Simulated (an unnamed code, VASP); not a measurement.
**Cross-check of MnAs between VASP and the unnamed code**

Wanted: the spread between two codes on one cell, functional and k mesh. The cell is taken from a series of VASP runs on this material, whose earlier steps may have relaxed, scaled or displaced it; both programs get it as it stands.

Calculated with the unnamed code; plane waves, with VASP 6.6.1 beside it; relaxation of cell and atoms at PBEsol, DFT+U.

### Step 1. The starting structure

The structure is hexagonal, space group P6_3/mmc (No. 194). The conventional cell has a = 3.790 Å, b = 3.790 Å, c = 5.936 Å, α = 90.00°, β = 90.00°, γ = 120.00°. As has 6 Mn at 2.64 Å nearest. Nearest to Mn lie 6 As at 2.64 Å. Farther neighbours are not listed.

As a file:

```
As Mn
1.0
     3.78952    0.00000    0.00000
    -1.89476    3.28182    0.00000
     0.00000    0.00000    5.93595
As Mn
2 2
Direct
  0.33333 0.66667 0.25000
  0.66667 0.33333 0.75000
  0.00000 0.00000 0.50000
  0.00000 0.00000 0.00000
```

### Step 2. VASP: relaxation of cell and atoms, PBEsol, DFT+U

The relaxed volume is the usual yardstick between codes: its relative difference is about their pressure difference at one cell divided by the bulk modulus.

Lines of VASP's logs that name or quote its potential files are left out.

INCAR

```
SYSTEM = MnAs
PREC = Accurate
ENCUT = 450
EDIFF = 1E-06
NELM = 100
ISMEAR = 1
SIGMA = 0.15
LREAL = .FALSE.
ALGO = Normal
GGA = PS
NBANDS = 31
ISPIN = 2
MAGMOM = 0 0 4 4
LDAU = .TRUE.
LDAUTYPE = 2
LDAUL = -1 2
LDAUU = 0 3.9
LDAUJ = 0 0
LDAUPRINT = 1
LASPH = .TRUE.
LMAXMIX = 4
LORBIT = 11
LWAVE = .FALSE.
LCHARG = .FALSE.
KPAR = 8
IBRION = 2
NSW = 50
ISIF = 3
EDIFFG = -0.006
```

POSCAR

```
MnAs
1.0
    3.7895232652      0.0000000000      0.0000000000
   -1.8947616326      3.2818234158      0.0000000000
    0.0000000000      0.0000000000      5.9359493834
As Mn
2 2
Direct
    0.3333333333      0.6666666667      0.2500000000
    0.6666666667      0.3333333333      0.7500000000
    0.0000000000      0.0000000000      0.5000000000
    0.0000000000      0.0000000000      0.0000000000
```

KPOINTS

```
Automatic mesh
0
Gamma
12 12 6
0 0 0
```

PAW data sets: As and Mn_pv (PBE family, release 64).

Launch:

```console
$ mpirun -np 8 vasp_std
```

Numbers of over 12 decimals in the logs are rounded to 6 here.

What it wrote:

```text
[banner, memory and clock lines left out]
running    8 mpi-ranks, on    1 nodes
 distrk:  each k-point on    1 cores,    8 groups
 distr:  one band on    1 cores,    1 groups

 POSCAR found type information on POSCAR AsMn
 POSCAR found :  2 types and       4 ions
|                                                                             |
|           W    W    AA    RRRRR   N    N  II  N    N   GGGG   !!!           |
|           W    W   A  A   R    R  NN   N  II  NN   N  G    G  !!!           |
|           W    W  A    A  R    R  N N  N  II  N N  N  G       !!!           |
|           W WW W  AAAAAA  RRRRR   N  N N  II  N  N N  G  GGG   !            |
|           WW  WW  A    A  R   R   N   NN  II  N   NN  G    G                |
|           W    W  A    A  R    R  N    N  II  N    N   GGGG   !!!           |
|                                                                             |
|     For optimal performance we recommend to set                             |
|       NCORE = 2 up to number-of-cores-per-socket                            |
|     NCORE specifies how many cores store one orbital (NPAR=cpu/NCORE).      |
|     This setting can greatly improve the performance of VASP for DFT.       |
|     The default, NCORE=1 might be grossly inefficient on modern             |
|     multi-core architectures or massively parallel machines. Do your        |
|     Unfortunately you need to use the default for GW and RPA                |
|     calculations (for HF NCORE is supported but not extensively tested      |
|     yet).                                                                   |
|                                                                             |

|                                                                             |
|               ----> ADVICE to this user running VASP <----                  |
|                                                                             |
|     You enforced a specific xc type in the INCAR file but a different       |
|     [... a line on the potential file left out ...]
|     I HOPE YOU KNOW WHAT YOU ARE DOING!                                     |
|                                                                             |

 LDA part: xc-table for (Slater+PW92), standard interpolation
 POSCAR, INCAR and KPOINTS ok, starting setup
 FFT: planning ... GRIDC
 FFT: planning ... GRID_SOFT
 FFT: planning ... GRID
 WAVECAR not read
 entering main loop
       N       E                     dE             d eps       ncg     rms          rms(c)
DAV:   1     0.320507652141E+03    0.32051E+03   -0.18038E+04 10176   0.111E+03
DAV:   2    -0.819080718569E+01   -0.32870E+03   -0.31253E+03  9669   0.336E+02
DAV:   3    -0.261204758748E+02   -0.17930E+02   -0.17593E+02 11230   0.866E+01
DAV:   4    -0.264169957126E+02   -0.29652E+00   -0.29600E+00 10040   0.109E+01
DAV:   5    -0.264208113649E+02   -0.38157E-02   -0.38156E-02 11127   0.136E+00    0.154E+01
DAV:   6    -0.264613164657E+02   -0.40505E-01   -0.20935E+01 10187   0.495E+01    0.203E+01
DAV:   7    -0.259820581780E+02    0.47926E+00   -0.37815E+00 10201   0.206E+01    0.770E+00
DAV:   8    -0.260085181990E+02   -0.26460E-01   -0.31009E-01 10972   0.479E+00    0.415E+00
DAV:   9    -0.259925536416E+02    0.15965E-01   -0.72229E-02 10639   0.212E+00    0.126E+00
DAV:  10    -0.260029512640E+02   -0.10398E-01   -0.21815E-02 10856   0.150E+00    0.312E-01
DAV:  11    -0.260038993668E+02   -0.94810E-03   -0.20745E-03 10061   0.349E-01    0.135E-01
DAV:  12    -0.260039373743E+02   -0.38008E-04   -0.11383E-04 10716   0.858E-02    0.524E-02
DAV:  13    -0.260039548547E+02   -0.17480E-04   -0.60445E-05 10729   0.458E-02    0.273E-02
DAV:  14    -0.260039598032E+02   -0.49485E-05   -0.59556E-06 10292   0.214E-02    0.113E-02
DAV:  15    -0.260039588744E+02    0.92874E-06   -0.18408E-06  8028   0.105E-02
   1 F= -.26003959E+02 E0= -.26003755E+02  d E =-.260040E+02  mag=     8.0377
 curvature:   0.00 expect dE= 0.000E+00 dE for cont linesearch  0.000E+00
 trial: gam= 0.00000 g(F)=  0.997E-47 g(S)=  0.284E-04 ort = 0.000E+00 (trialstep = 0.100E+01)
 search vector abs. value=  0.284E-04
 bond charge predicted
       N       E                     dE             d eps       ncg     rms          rms(c)
DAV:   1    -0.260043951159E+02   -0.43531E-03   -0.62933E-03 10544   0.826E-01    0.205E-01
DAV:   2    -0.260040049544E+02    0.39016E-03   -0.16178E-03 10502   0.494E-01    0.205E-01
DAV:   3    -0.260039840237E+02    0.20931E-04   -0.66252E-05 10222   0.912E-02    0.357E-02
DAV:   4    -0.260039690011E+02    0.15023E-04   -0.25487E-05 10822   0.367E-02    0.206E-02
DAV:   5    -0.260039651212E+02    0.38799E-05   -0.13260E-05 10194   0.247E-02    0.798E-03
DAV:   6    -0.260039653817E+02   -0.26052E-06   -0.63775E-07  5202   0.574E-03
   2 F= -.26003965E+02 E0= -.26003754E+02  d E =-.650727E-05  mag=     8.0381
 trial-energy change:   -0.000007  1 .order   -0.000005   -0.000028    0.000019
 step:   0.6012(harm=  0.6012)  dis= 0.00000  next Energy=   -26.003967 (dE=-0.853E-05)
 bond charge predicted
       N       E                     dE             d eps       ncg     rms          rms(c)
DAV:   1    -0.260040340331E+02   -0.68912E-04   -0.98448E-04 10537   0.326E-01    0.807E-02
DAV:   2    -0.260039752383E+02    0.58795E-04   -0.25691E-04 10523   0.197E-01    0.807E-02
DAV:   3    -0.260039709461E+02    0.42923E-05   -0.10706E-05 10222   0.367E-02    0.143E-02
DAV:   4    -0.260039680958E+02    0.28503E-05   -0.39239E-06 10422   0.145E-02    0.823E-03
DAV:   5    -0.260039670886E+02    0.10072E-05   -0.20511E-06  8038   0.970E-03    0.302E-03
DAV:   6    -0.260039669074E+02    0.18119E-06   -0.12655E-07  4775   0.265E-03
   3 F= -.26003967E+02 E0= -.26003759E+02  d E =-.803300E-05  mag=     8.0379
 curvature:  -0.30 expect dE=-0.954E-06 dE for cont linesearch -0.481E-06
 trial: gam=-0.12553 g(F)=  0.262E-46 g(S)=  0.317E-05 ort = 0.673E-05 (trialstep = 0.920E+00)
 search vector abs. value=  0.193E-05
 reached required accuracy - stopping structural energy minimisation
```

Hardware: 8 MPI ranks of Intel Xeon 6975P-C (Granite Rapids), shared host.

OUTCAR, selected parts (step 2):

```text
ion  position               nearest neighbor table
   1  0.333  0.667  0.250-   3 2.64   4 2.64   3 2.64   4 2.64   3 2.64   4 2.64
   2  0.667  0.333  0.750-   3 2.64   4 2.64   3 2.64   4 2.64   3 2.64   4 2.64
   3  0.000  0.000  0.500-   1 2.64   2 2.64   1 2.64   2 2.64   2 2.64   1 2.64   4 2.97   4 2.97

  LATTYP: Found a hexagonal cell.
 ALAT       =     3.7895232652
 C/A-ratio  =     1.5664105926

 Subroutine GETGRP returns: Found 24 space group operations
 (whereof 12 operations were pure point group operations)

The static configuration has the point symmetry D_3d.
 The point group associated with its full space group is D_6h.

 Found     76 irreducible k-points:

   k-points           NKPTS =     76   k-points in BZ     NKDIM =     76   number of bands    NBANDS=     31

   dimension x,y,z NGX =    28 NGY =   28 NGZ =   42
   dimension x,y,z NGXF=    56 NGYF=   56 NGZF=   84

   ENCUT  =  450.0 eV  33.07 Ry    5.75 a.u.   6.55  6.55 10.27*2*pi/ulx,y,z

   NELECT =      36.0000    total number of electrons

 k-points in reciprocal lattice and weights: Automatic mesh
   0.00000000  0.00000000  0.00000000       0.001
   0.08333333  0.00000000  0.00000000       0.007
   0.16666667  0.00000000  0.00000000       0.007
   0.25000000  0.00000000  0.00000000       0.007
   0.33333333  0.00000000  0.00000000       0.007
   0.41666667  0.00000000  0.00000000       0.007
   0.50000000  0.00000000  0.00000000       0.003
   0.08333333  0.08333333  0.00000000       0.007
   0.16666667  0.08333333  0.00000000       0.014
[...]
0.33333333  0.25000000  0.50000000       0.014
   0.33333333  0.33333333  0.50000000       0.002

atom =   3  type =  2  l = 2

 onsite density matrix

spin component  1

[...]
0.0676 -0.0000 -0.0000 -0.0576 -0.0000
 -0.0000  0.1068  0.0000  0.0000 -0.0576
 -0.0000  0.0000  0.0462  0.0000 -0.0000
 -0.0576  0.0000  0.0000  0.1068 -0.0000
 -0.0000 -0.0576 -0.0000 -0.0000  0.0676

 occupancies and eigenvectors

  o =  0.0263  v =  0.0000  0.0000  0.0000  0.0000  0.0000  0.0000  0.5824  0.0000  0.0000  0.8129      0.0000  0.0000  0.0000  0.0000  0.0000  0.0000  0.0000  0.0000  0.0000  0.0000
  o =  0.0263  v =  0.0000  0.0000  0.0000  0.0000  0.0000  0.8129 -0.0000 -0.0000  0.5824 -0.0000      0.0000  0.0000  0.0000  0.0000  0.0000  0.0000  0.0000  0.0000  0.0000  0.0000
  o =  0.0462  v =  0.0000  0.0000  0.0000  0.0000  0.0000  0.0000  0.0000 -1.0000  0.0000  0.0000      0.0000  0.0000  0.0000  0.0000  0.0000  0.0000  0.0000  0.0000  0.0000  0.0000
  o =  0.1480  v =  0.0000  0.0000  0.0000  0.0000  0.0000  0.0000  0.8129  0.0000 -0.0000 -0.5824      0.0000  0.0000  0.0000  0.0000  0.0000  0.0000  0.0000  0.0000  0.0000  0.0000
  o =  0.1480  v =  0.0000  0.0000  0.0000  0.0000  0.0000 -0.5824  0.0000  0.0000  0.8129 -0.0000      0.0000  0.0000  0.0000  0.0000  0.0000  0.0000  0.0000  0.0000  0.0000  0.0000
  o =  0.8849  v = -0.0000 -0.8226  0.0000  0.0000  0.5686  0.0000  0.0000  0.0000  0.0000  0.0000      0.0000  0.0000  0.0000  0.0000  0.0000  0.0000  0.0000  0.0000  0.0000  0.0000
  o =  0.8849  v =  0.5686 -0.0000  0.0000 -0.8226  0.0000  0.0000  0.0000  0.0000  0.0000  0.0000      0.0000  0.0000  0.0000  0.0000  0.0000  0.0000  0.0000  0.0000  0.0000  0.0000
  o =  0.9224  v =  0.0000  0.0000  1.0000  0.0000  0.0000  0.0000  0.0000  0.0000  0.0000  0.0000      0.0000  0.0000  0.0000  0.0000  0.0000  0.0000  0.0000  0.0000  0.0000  0.0000
  o =  0.9231  v = -0.0000  0.5686 -0.0000 -0.0000  0.8226  0.0000  0.0000  0.0000  0.0000  0.0000      0.0000  0.0000  0.0000  0.0000  0.0000  0.0000  0.0000  0.0000  0.0000  0.0000
  o =  0.9231  v =  0.8226  0.0000 -0.0000  0.5686  0.0000  0.0000  0.0000  0.0000  0.0000  0.0000      0.0000  0.0000  0.0000  0.0000  0.0000  0.0000  0.0000  0.0000  0.0000  0.0000

 average (electrostatic) potential at core
       1 -48.1456       2 -48.1456       3 -69.0400       4 -69.0400

 E-fermi :   5.9958

 spin component 1
 k-point     1 :       0.0000    0.0000    0.0000
  band No.  band energies     occupation
    ...
     15       1.2375      1.00000
     16       1.2375      1.00000
     17       1.7794      1.00000
     18       1.7794      1.00000
     19       2.9988      1.00000
     20       6.5602     -0.00000
     21       6.5602     -0.00000
     22       7.2700     -0.00000
     23       7.9026     -0.00000
     24       7.9026     -0.00000
    ...

 k-point     2 :       0.0833    0.0000    0.0000
  band No.  band energies     occupation
    ...
     16       1.2591      1.00000
     17       1.7564      1.00000
     18       1.7775      1.00000
     19       2.9954      1.00000
     20       5.8332      1.03179
     21       6.3250     -0.00405
     22       7.2936     -0.00000
     23       7.3218     -0.00000
     24       7.9571     -0.00000
     25      10.1296      0.00000
    ...

 k-point     3 :       0.1667    0.0000    0.0000
  band No.  band energies     occupation
    ...
     17       1.7022      1.00000
     18       1.7720      1.00000
     19       2.9861      1.00000
     20       4.5629      1.00000
     21       5.7950      1.03375
     22       6.3102     -0.00579
     23       7.4005     -0.00000
     24       8.0357     -0.00000
     25      10.6210      0.00000
     26      11.4195      0.00000
    ...

 k-point     4 :       0.2500    0.0000    0.0000
  band No.  band energies     occupation
    ...
     18       1.7648      1.00000
     19       2.9703      1.00000
     20       3.4354      1.00000
     21       5.1937      1.00000
     22       5.3187      1.00000
     23       7.2736     -0.00000
     24       8.0823     -0.00000
     25      10.3785      0.00000
     26      11.2917      0.00000
     27      11.3407      0.00000
    ...

 k-point     5 :       0.3333    0.0000    0.0000
  band No.  band energies     occupation
    ...
     18       1.7583      1.00000
     19       2.6896      1.00000
     20       2.9418      1.00000
     21       4.4138      1.00000
     22       4.6501      1.00000
     23       6.7401     -0.00000
     24       8.1041     -0.00000
     25      10.0887      0.00000
     26      10.7956      0.00000
     27      10.8346      0.00000
    ...

 k-point     6 :       0.4167    0.0000    0.0000
  band No.  band energies     occupation
    ...
     18       1.7546      1.00000
     19       2.3004      1.00000
     20       2.8866      1.00000
     21       3.7021      1.00000
     22       4.2593      1.00000
     23       6.0564      0.18706
     24       8.1130     -0.00000
     25       9.9533      0.00000
     26      10.3394      0.00000
     27      10.8082      0.00000
    ...

  Total       -0.0040646     -0.0040646      0.0151675      0.0000000     -0.0000000     -0.0000000
  in kB       -0.0881679     -0.0881679      0.3290081      0.0000000     -0.0000000     -0.0000000
  external PRESSURE =       0.0508907 kB  Pullay stress =       0.0000000 kB

  energy-cutoff  :      450.00
  volume of cell :       73.86
      direct lattice vectors                 reciprocal lattice vectors
     3.789906920  0.000000000  0.000000000     0.263858723  0.152338905  0.000000000
    -1.894953460  3.282155670  0.000000000     0.000000000  0.304677809  0.000000000
     0.000000000 -0.000000000  5.937855946     0.000000000 -0.000000000  0.168410957

 POSITION                                       TOTAL-FORCE (eV/Angst)
 -----------------------------------------------------------------------------------
     -0.00000      2.18810      1.48446         0.000000     -0.000000      0.000000
      1.89495      1.09405      4.45339        -0.000000      0.000000      0.000000
      0.00000     -0.00000      2.96893         0.000000      0.000000      0.000000
      0.00000      0.00000      0.00000         0.000000     -0.000000      0.000000
 -----------------------------------------------------------------------------------
    total drift:                               -0.000000      0.000000      0.000000

  FREE ENERGIE OF THE ION-ELECTRON SYSTEM (eV)
  ---------------------------------------------------
  free  energy   TOTEN  =       -26.0039669074 eV

  energy  without entropy=      -26.0033419287  energy(sigma->0) =      -26.00375858

 reached required accuracy - stopping structural energy minimisation

 total charge
# of ion       s       p       d       tot
------------------------------------------
    1        1.244   1.528   0.030   2.802
    2        1.244   1.528   0.030   2.802
    3        0.280   6.234   4.913  11.427
    4        0.280   6.234   4.913  11.427
--------------------------------------------------
tot          3.048  15.523   9.886  28.457

 magnetization (x)
# of ion       s       p       d       tot
------------------------------------------
    1        0.016  -0.252   0.008  -0.227
    2        0.016  -0.252   0.008  -0.227
    3        0.045   0.031   4.135   4.211
    4        0.045   0.031   4.135   4.211
--------------------------------------------------
tot          0.121  -0.441   8.286   7.967

[... 6 further parts left out ...]
```

The magnetic state follows from one typed start and may not be the lowest. A U on the itinerant d states of such a compound is hard to justify; it moves the bands at the Fermi level and favours large moments.

(Part 1 of 2 ends here.)

[Lines on the potential files, build, host, timing and source positions are cut from VASP's logs without a mark.]

[Logs are printed without paths, hosts, clocks, repeated set-up lines and the standing remarks that a program may print on its own settings, such as how far it seeks lower states.]

[Hosts, paths, dates, database ids (printed as entryN), source tags and the programs' standing remarks are cut or masked in the printed files.]
